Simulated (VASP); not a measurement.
# CaCo2As2 (I4/mmm) in VASP: single point with PBEsol

Aim: the single point of CaCo2As2 with PBEsol.

Everything below comes from runs of VASP 6.6.1. Logs are shortened: lines on timing, memory, paths and dates and some standing lists are left out, and cuts for length are marked.

## Step 1: The cell of the first run

The structure is tetragonal, space group I4/mmm (No. 139). The conventional cell has a = 3.946 Å, b = 3.946 Å, c = 10.097 Å, α = 90.00°, β = 90.00°, γ = 90.00°. Ca (site symmetry 4/mmm) has 10 As at 3.10 to 3.70 Å and 8 Co at 3.20 Å and 4 Ca at 3.95 Å within 4.1 Å. Co (site symmetry -4m2) has 4 As at 2.30 Å and 4 Co at 2.79 Å within 3.0 Å. Within 3.1 Å of As (site symmetry 4mm) lie 4 Co at 2.30 Å and 1 As at 2.69 Å and 4 Ca at 3.10 Å.

## Step 2: Single point, PBEsol, collinear spin, ferromagnetic start

Input file INCAR:

```
SYSTEM = CaCo2As2
ALGO     = Normal         ! electronic algorithm
EDIFF    = 1E-6           ! SCF threshold, eV
ENCUT    = 520            ! plane-wave cutoff, eV
GGA      = PS             ! functional
ISIF     = 2              ! what is computed and relaxed
ISMEAR   = -1             ! smearing method
ISPIN    = 2              ! spin polarisation
LASPH    = .TRUE.         ! aspherical terms in the spheres
LCHARG   = .TRUE.         ! write CHGCAR
LELF     = .TRUE.         ! ELF
LMAXMIX  = 4              ! l up to which the mixer works
LORBIT   = 11             ! projections on sites
LREAL    = .FALSE.        ! projectors in reciprocal space
LVHAR    = .TRUE.       
LWAVE    = .FALSE.        ! write WAVECAR
MAGMOM   = 0 2.5 2.5 0 0  ! initial moments
NBANDS   = 31             ! bands
NELM     = 150            ! most SCF steps
PREC     = Accurate       ! precision mode
SIGMA    = 0.1            ! smearing width, eV
```

Input file KPOINTS:

```
k-points
0
G
  9 9 9
  0 0 0
```

Input file POSCAR:

```
CaCo2As2
1.0
   -1.9730201800      1.9730201800      5.0485843818
    1.9730201800     -1.9730201800      5.0485843818
    1.9730201800      1.9730201800     -5.0485843818
Ca Co As
1 2 2
Direct
    0.0000000000      0.0000000000      0.0000000000
    0.7500000000      0.2500000000      0.5000000000
    0.2500000000      0.7500000000      0.5000000000
    0.3666692183      0.3666692183      0.0000000000
    0.6333307817      0.6333307817      0.0000000000
```

Potentials or basis: VASP PAW PBE potentials, release 64 (Ca_sv, Co, As).

Launch:

```sh
$ cat potpaw_PBE.64/Ca_sv/POTCAR potpaw_PBE.64/Co/POTCAR potpaw_PBE.64/As/POTCAR > POTCAR
$ mpirun -np 1 vasp_std > vasp.out
```

OUTCAR:

```text
SYSTEM = CaCo2As2
   EDIFF = 1E-6
   ENCUT = 520
   GGA = PS
   ISIF = 2
   ISMEAR = -1
   ISPIN = 2
   LASPH = .TRUE.
   LORBIT = 11
   LREAL = .FALSE.
   NELM = 150
   PREC = Accurate

 ion  position               nearest neighbor table
   1  0.000  0.000  0.000-
   2  0.750  0.250  0.500-   5 2.30   4 2.30   4 2.30   5 2.30   3 2.79   3 2.79   3 2.79   3 2.79

   3  0.250  0.750  0.500-   5 2.30   4 2.30   4 2.30   5 2.30   2 2.79   2 2.79   2 2.79   2 2.79

   4  0.367  0.367  0.000-   2 2.30   3 2.30   3 2.30   2 2.30   5 2.69
   5  0.633  0.633  0.000-   2 2.30   3 2.30   3 2.30   2 2.30   4 2.69

  LATTYP: Found a body centered tetragonal cell.
 ALAT       =     3.9460403600
 C/A-ratio  =     2.5588103117

  Lattice vectors:

 A1 = (  -1.9730201800,   1.9730201800,   5.0485843818)
 A2 = (   1.9730201800,  -1.9730201800,   5.0485843818)
 A3 = (   1.9730201800,   1.9730201800,  -5.0485843818)

Analysis of symmetry for initial positions (statically):
=====================================================================
 Subroutine PRICEL returns:
 Original cell was already a primitive cell.

 Routine SETGRP: Setting up the symmetry group for a
 body centered tetragonal supercell.

 Subroutine GETGRP returns: Found 16 space group operations
 (whereof 16 operations were pure point group operations)
 out of a pool of 16 trial point group operations.

The static configuration has the point symmetry D_4h.

Analysis of symmetry for dynamics (positions and initial velocities):
=====================================================================
 Subroutine PRICEL returns:
 Original cell was already a primitive cell.

 Routine SETGRP: Setting up the symmetry group for a
 body centered tetragonal supercell.

 Subroutine GETGRP returns: Found 16 space group operations
 (whereof 16 operations were pure point group operations)
 out of a pool of 16 trial point group operations.

The dynamic configuration has the point symmetry D_4h.

Analysis of structural, dynamic, and magnetic symmetry:
=====================================================================
 Subroutine PRICEL returns:
 Original cell was already a primitive cell.

 Routine SETGRP: Setting up the symmetry group for a
 body centered tetragonal supercell.

 Subroutine GETGRP returns: Found 16 space group operations
 (whereof 16 operations were pure point group operations)
 out of a pool of 16 trial point group operations.

The overall configuration has the point symmetry D_4h.

 Subroutine INISYM returns: Found 16 space group operations
 (whereof 16 operations are pure point group operations),
 and found     1 'primitive' translations

----------------------------------------------------------------------------------------

                                     Primitive cell

  volume of cell :      78.6127

  direct lattice vectors                    reciprocal lattice vectors
    -1.973020180  1.973020180  5.048584382     0.000000000  0.253418594  0.099037663
     1.973020180 -1.973020180  5.048584382     0.253418594  0.000000000  0.099037663
     1.973020180  1.973020180 -5.048584382     0.253418594  0.253418594  0.000000000

  length of vectors
     5.768346515  5.768346515  5.768346515     0.272083521  0.272083521  0.358388013

  position of ions in fractional coordinates (direct lattice)
     0.000000000  0.000000000  0.000000000
     0.750000000  0.250000000  0.500000000
     0.250000000  0.750000000  0.500000000
     0.366669218  0.366669218  0.000000000
     0.633330782  0.633330782  0.000000000

  ion indices of the primitive-cell ions
   primitive index   ion index
                 1           1
                 2           2
                 3           3
                 4           4
                 5           5

----------------------------------------------------------------------------------------

 KPOINTS: k-points

Automatic generation of k-mesh.
 Grid dimensions read from file:
 generate k-points for:    9    9    9

 Generating k-lattice:

  Cartesian coordinates                     Fractional coordinates (reciprocal lattice)
     0.000000000  0.028157622  0.011004185     0.111111111  0.000000000  0.000000000
     0.028157622  0.000000000  0.011004185     0.000000000  0.111111111  0.000000000
     0.028157622  0.028157622  0.000000000     0.000000000  0.000000000  0.111111111

  Length of vectors
     0.030231502  0.030231502  0.039820890

  Shift w.r.t. Gamma in fractional coordinates (k-lattice)
     0.000000000  0.000000000  0.000000000

 Subroutine IBZKPT returns following result:
 ===========================================

 Found     75 irreducible k-points:

 Following reciprocal coordinates:
            Coordinates               Weight
  0.000000  0.000000  0.000000      1.000000
  0.111111 -0.000000  0.000000      8.000000
  0.222222 -0.000000  0.000000      8.000000
  0.333333 -0.000000  0.000000      8.000000
  0.444444 -0.000000  0.000000      8.000000
  0.111111  0.111111  0.000000      8.000000
[... 16 lines left out ...]
 -0.333333  0.333333  0.000000      4.000000
  0.444444  0.444444  0.000000      8.000000
 [... further k-points ...]
   k-points           NKPTS =     75   k-points in BZ     NKDIM =     75   number of bands    NBANDS=     31
   number of dos      NEDOS =    301   number of ions     NIONS =      5
   total plane-waves  NPLWV = 110592
   dimension x,y,z NGX =    48 NGY =   48 NGZ =   48
   dimension x,y,z NGXF=    96 NGYF=   96 NGZF=   96
   ions per type =               1   2   2
   NGX,Y,Z   is equivalent  to a cutoff of  13.83, 13.83, 13.83 a.u.
   NGXF,Y,Z  is equivalent  to a cutoff of  27.67, 27.67, 27.67 a.u.
 SYSTEM =  CaCo2As2
   PREC   = accura    normal or accurate (medium, high low for compatibility)
   ISTART =      0    job   : 0-new  1-cont  2-samecut
   ICHARG =      2    charge: 1-file 2-atom 10-const
   ISPIN  =      2    spin polarized calculation?
   LNONCOLLINEAR =      F non collinear calculations
   LSORBIT =      F    spin-orbit coupling
   LASPH  =      T    aspherical Exc in radial PAW
   ENCUT  =  520.0 eV  38.22 Ry    6.18 a.u.  10.73 10.73 10.73*2*pi/ulx,y,z
   NELM   =    150;   NELMIN=  2; NELMDL= -5     # of ELM steps
   EDIFF  = 0.1E-05   stopping-criterion for ELM
   LREAL  =      F    real-space projection
   EDIFFG = 0.1E-04   stopping-criterion for IOM
   NSW    =      0    number of steps for IOM
   IBRION =     -1    ionic relax: 0-MD 1-quasi-New 2-CG
   NFREE  =      0    steps in history (QN), initial steepest desc. (CG)
   ISIF   =      2    stress and relaxation
   ISYM   =      2    0-nonsym 1-usesym 2-fastsym
   POTIM  = 0.5000    time-step for ionic-motion
   TEBEG  =    0.0;   TEEND  =   0.0 temperature during run
   PSTRESS=    0.0 pullay stress
   NELECT =      38.0000    total number of electrons
   NUPDOWN=      -1.0000    fix difference up-down
   EMIN   =  10.00;   EMAX   =-10.00  energy-range for DOS
   EFERMI =   0.00;   METHOD = LEGACY
   ISMEAR =    -1;   SIGMA  =   0.10  broadening in eV -4-tet -1-fermi 0-gaus
   EFERMI_NEDOS =   21; number of points for ismear=-14 and -15
   IALGO  =     38    algorithm
   IMIX   =      4    mixing-type and parameters
     AMIX     =   0.40;   BMIX     =  1.00
     AMIX_MAG =   1.60;   BMIX_MAG =  1.00
  volume/ion in A,a.u.               =      15.72       106.10
  Fermi-wavevector in a.u.,A,eV,Ry     =   1.284809  2.427936 22.459592  1.650733
  Thomas-Fermi vector in A             =   2.416980
   LORBIT       =     11    0 simple, 1 ext, 2 COOP (PROOUT), +10 PAW based schemes
   GGA     = PS    functional components
   LHFCALC =     F    Hartree Fock is set to
   AEXX    =    0.0000 exact exchange contribution
   IVDW    =     0    specifies the selected vdW correction
   LEPSILON=     F    determine dielectric tensor
   LRPA    =     F    only Hartree local field effects (RPA)
 spin polarized calculation
  energy-cutoff  :      520.00
  volume of cell :       78.61
 maximum number of plane-waves:      2159
 NGX is ok and might be reduce to    48
   NGX = 21   NGY = 21   NGZ = 21

 number of electron      38.0000002 magnetization       1.1480615

 Free energy of the ion-electron system (eV)
  ---------------------------------------------------
  ext. energy  EPLUGINS =         0.00000000
  ---------------------------------------------------
  free energy    TOTEN  =       -31.14796561 eV

  energy without entropy =      -31.04592039  energy(sigma->0) =      -31.09694300

 E-fermi :   7.4485     XC(G=0): -11.4656

 val. band max:        7.4447705128   @ k =  -0.1111   0.1111   0.0000
 cond. band min:       7.4488202928   @ k =  -0.1111   0.4444   0.1111
 fundamental gap:      0.0040497800
 Fermi energy:         7.4485047095

 spin component 1

 k-point     1 :       0.0000    0.0000    0.0000
  band No.  band energies     occupation
      1     -33.0829      1.00000
      2     -14.2298      1.00000
      3     -14.2298      1.00000
      4     -14.2017      1.00000
      5      -6.2319      1.00000
      6      -3.2584      1.00000
[... 805 lines left out ...]
     30      14.2840      0.00000
     31      15.3216      0.00000

 [... further k-points ...]

 spin component 2

 k-point     1 :       0.0000    0.0000    0.0000
  band No.  band energies     occupation
      1     -33.0762      1.00000
      2     -14.2195      1.00000
      3     -14.2195      1.00000
      4     -14.2002      1.00000
      5      -6.2126      1.00000
      6      -3.2391      1.00000
[... 805 lines left out ...]
     30      14.3707      0.00000
     31      15.3736      0.00000

 [... further k-points ...]

------------------------ aborting loop because EDIFF is reached ----------------------------------------

  FORCE on cell =-STRESS in cart. coord.  units (eV):
  Direction    XX          YY          ZZ          XY          YZ          ZX
  --------------------------------------------------------------------------------------
  -------------------------------------------------------------------------------------
  Total        0.2277868      0.2277868      0.2001131      0.0000000     -0.0000000      0.0000000
  in kB        4.6424420      4.6424420      4.0784346      0.0000000     -0.0000000      0.0000000
  external PRESSURE =       4.4544395 kB  Pullay stress =       0.0000000 kB

 VOLUME and BASIS-vectors are now :
 -----------------------------------------------------------------------------
  energy-cutoff  :      520.00
  volume of cell :       78.61
      direct lattice vectors                 reciprocal lattice vectors
    -1.973020180  1.973020180  5.048584382     0.000000000  0.253418594  0.099037663
     1.973020180 -1.973020180  5.048584382     0.253418594  0.000000000  0.099037663
     1.973020180  1.973020180 -5.048584382     0.253418594  0.253418594  0.000000000

 POSITION                                       TOTAL-FORCE (eV/Angst)
 -----------------------------------------------------------------------------------
      0.00000      0.00000      0.00000        -0.000000     -0.000000     -0.000000
     -0.00000      1.97302      2.52429        -0.000000     -0.000000     -0.000000
      1.97302     -0.00000      2.52429        -0.000000     -0.000000     -0.000000
      0.00000      0.00000      3.70232         0.000000      0.000000      0.009806
      0.00000      0.00000      6.39485        -0.000000     -0.000000     -0.009806
 -----------------------------------------------------------------------------------
    total drift:                                0.000000     -0.000000      0.000000

  FREE ENERGIE OF THE ION-ELECTRON SYSTEM (eV)
  ---------------------------------------------------
  free  energy   TOTEN  =       -31.1479656056 eV

  energy  without entropy=      -31.0459203896  energy(sigma->0) =      -31.09694300

 total charge

# of ion       s       p       d       tot
------------------------------------------
    1        2.033   5.850   0.308   8.191
    2        0.421   0.512   7.512   8.445
    3        0.421   0.512   7.512   8.445
    4        1.205   1.565   0.105   2.875
    5        1.205   1.565   0.105   2.875
--------------------------------------------------
tot          5.285  10.005  15.542  30.832

 magnetization (x)

# of ion       s       p       d       tot
------------------------------------------
    1       -0.001   0.001   0.008   0.008
    2        0.008  -0.000   0.553   0.560
    3        0.008  -0.000   0.553   0.560
    4        0.002   0.005  -0.003   0.005
    5        0.002   0.005  -0.003   0.005
--------------------------------------------------
tot          0.020   0.011   1.108   1.138
```

Run time: 15 min. Hardware: 1 thread of Intel Xeon Platinum 8259CL at 2.50GHz (Skylake/Cascade Lake), shared host; peak memory 0.6 GiB.

What came out:

```
Free energy                                           : -31.1480 eV
Pressure                                              : 0.4 GPa
Largest force                                         : 0.010 eV/Å
Net moment                                            : 1.15 μB per cell
Site moments                                          : Ca +0.01; Co +0.56; As +0.01 μB
Valence electrons inside the program's atomic spheres : Ca 8.19; Co 8.45; As 2.88
```

Forces in eV/Å, atoms in the order of the input:
```
Ca   0.000  0.000  0.000
Co   0.000  0.000  0.000
Co   0.000  0.000  0.000
As   0.000  0.000  0.010
As   0.000  0.000 -0.010
```

Levels at points of the mesh, in eV from the Fermi level:
Spin up:
| k point | band 17 | band 18 | band 19 | band 20 | band 21 | band 22 |
| --- | --- | --- | --- | --- | --- | --- |
| (0.00, 0.00, 0.00) | -1.00 | -1.00 | -0.79 | 0.55 | 1.35 | 1.35 |
Spin down:
```
           k point  band 15  band 16  band 17  band 18  band 19  band 20  band 21  band 22
(0.00, 0.00, 0.00)    -1.05    -0.75    -0.65    -0.65     0.21     0.57     1.62     1.62
```

Caveat: the PAW data sets were made with another functional, which shifts forces and pressure a little.
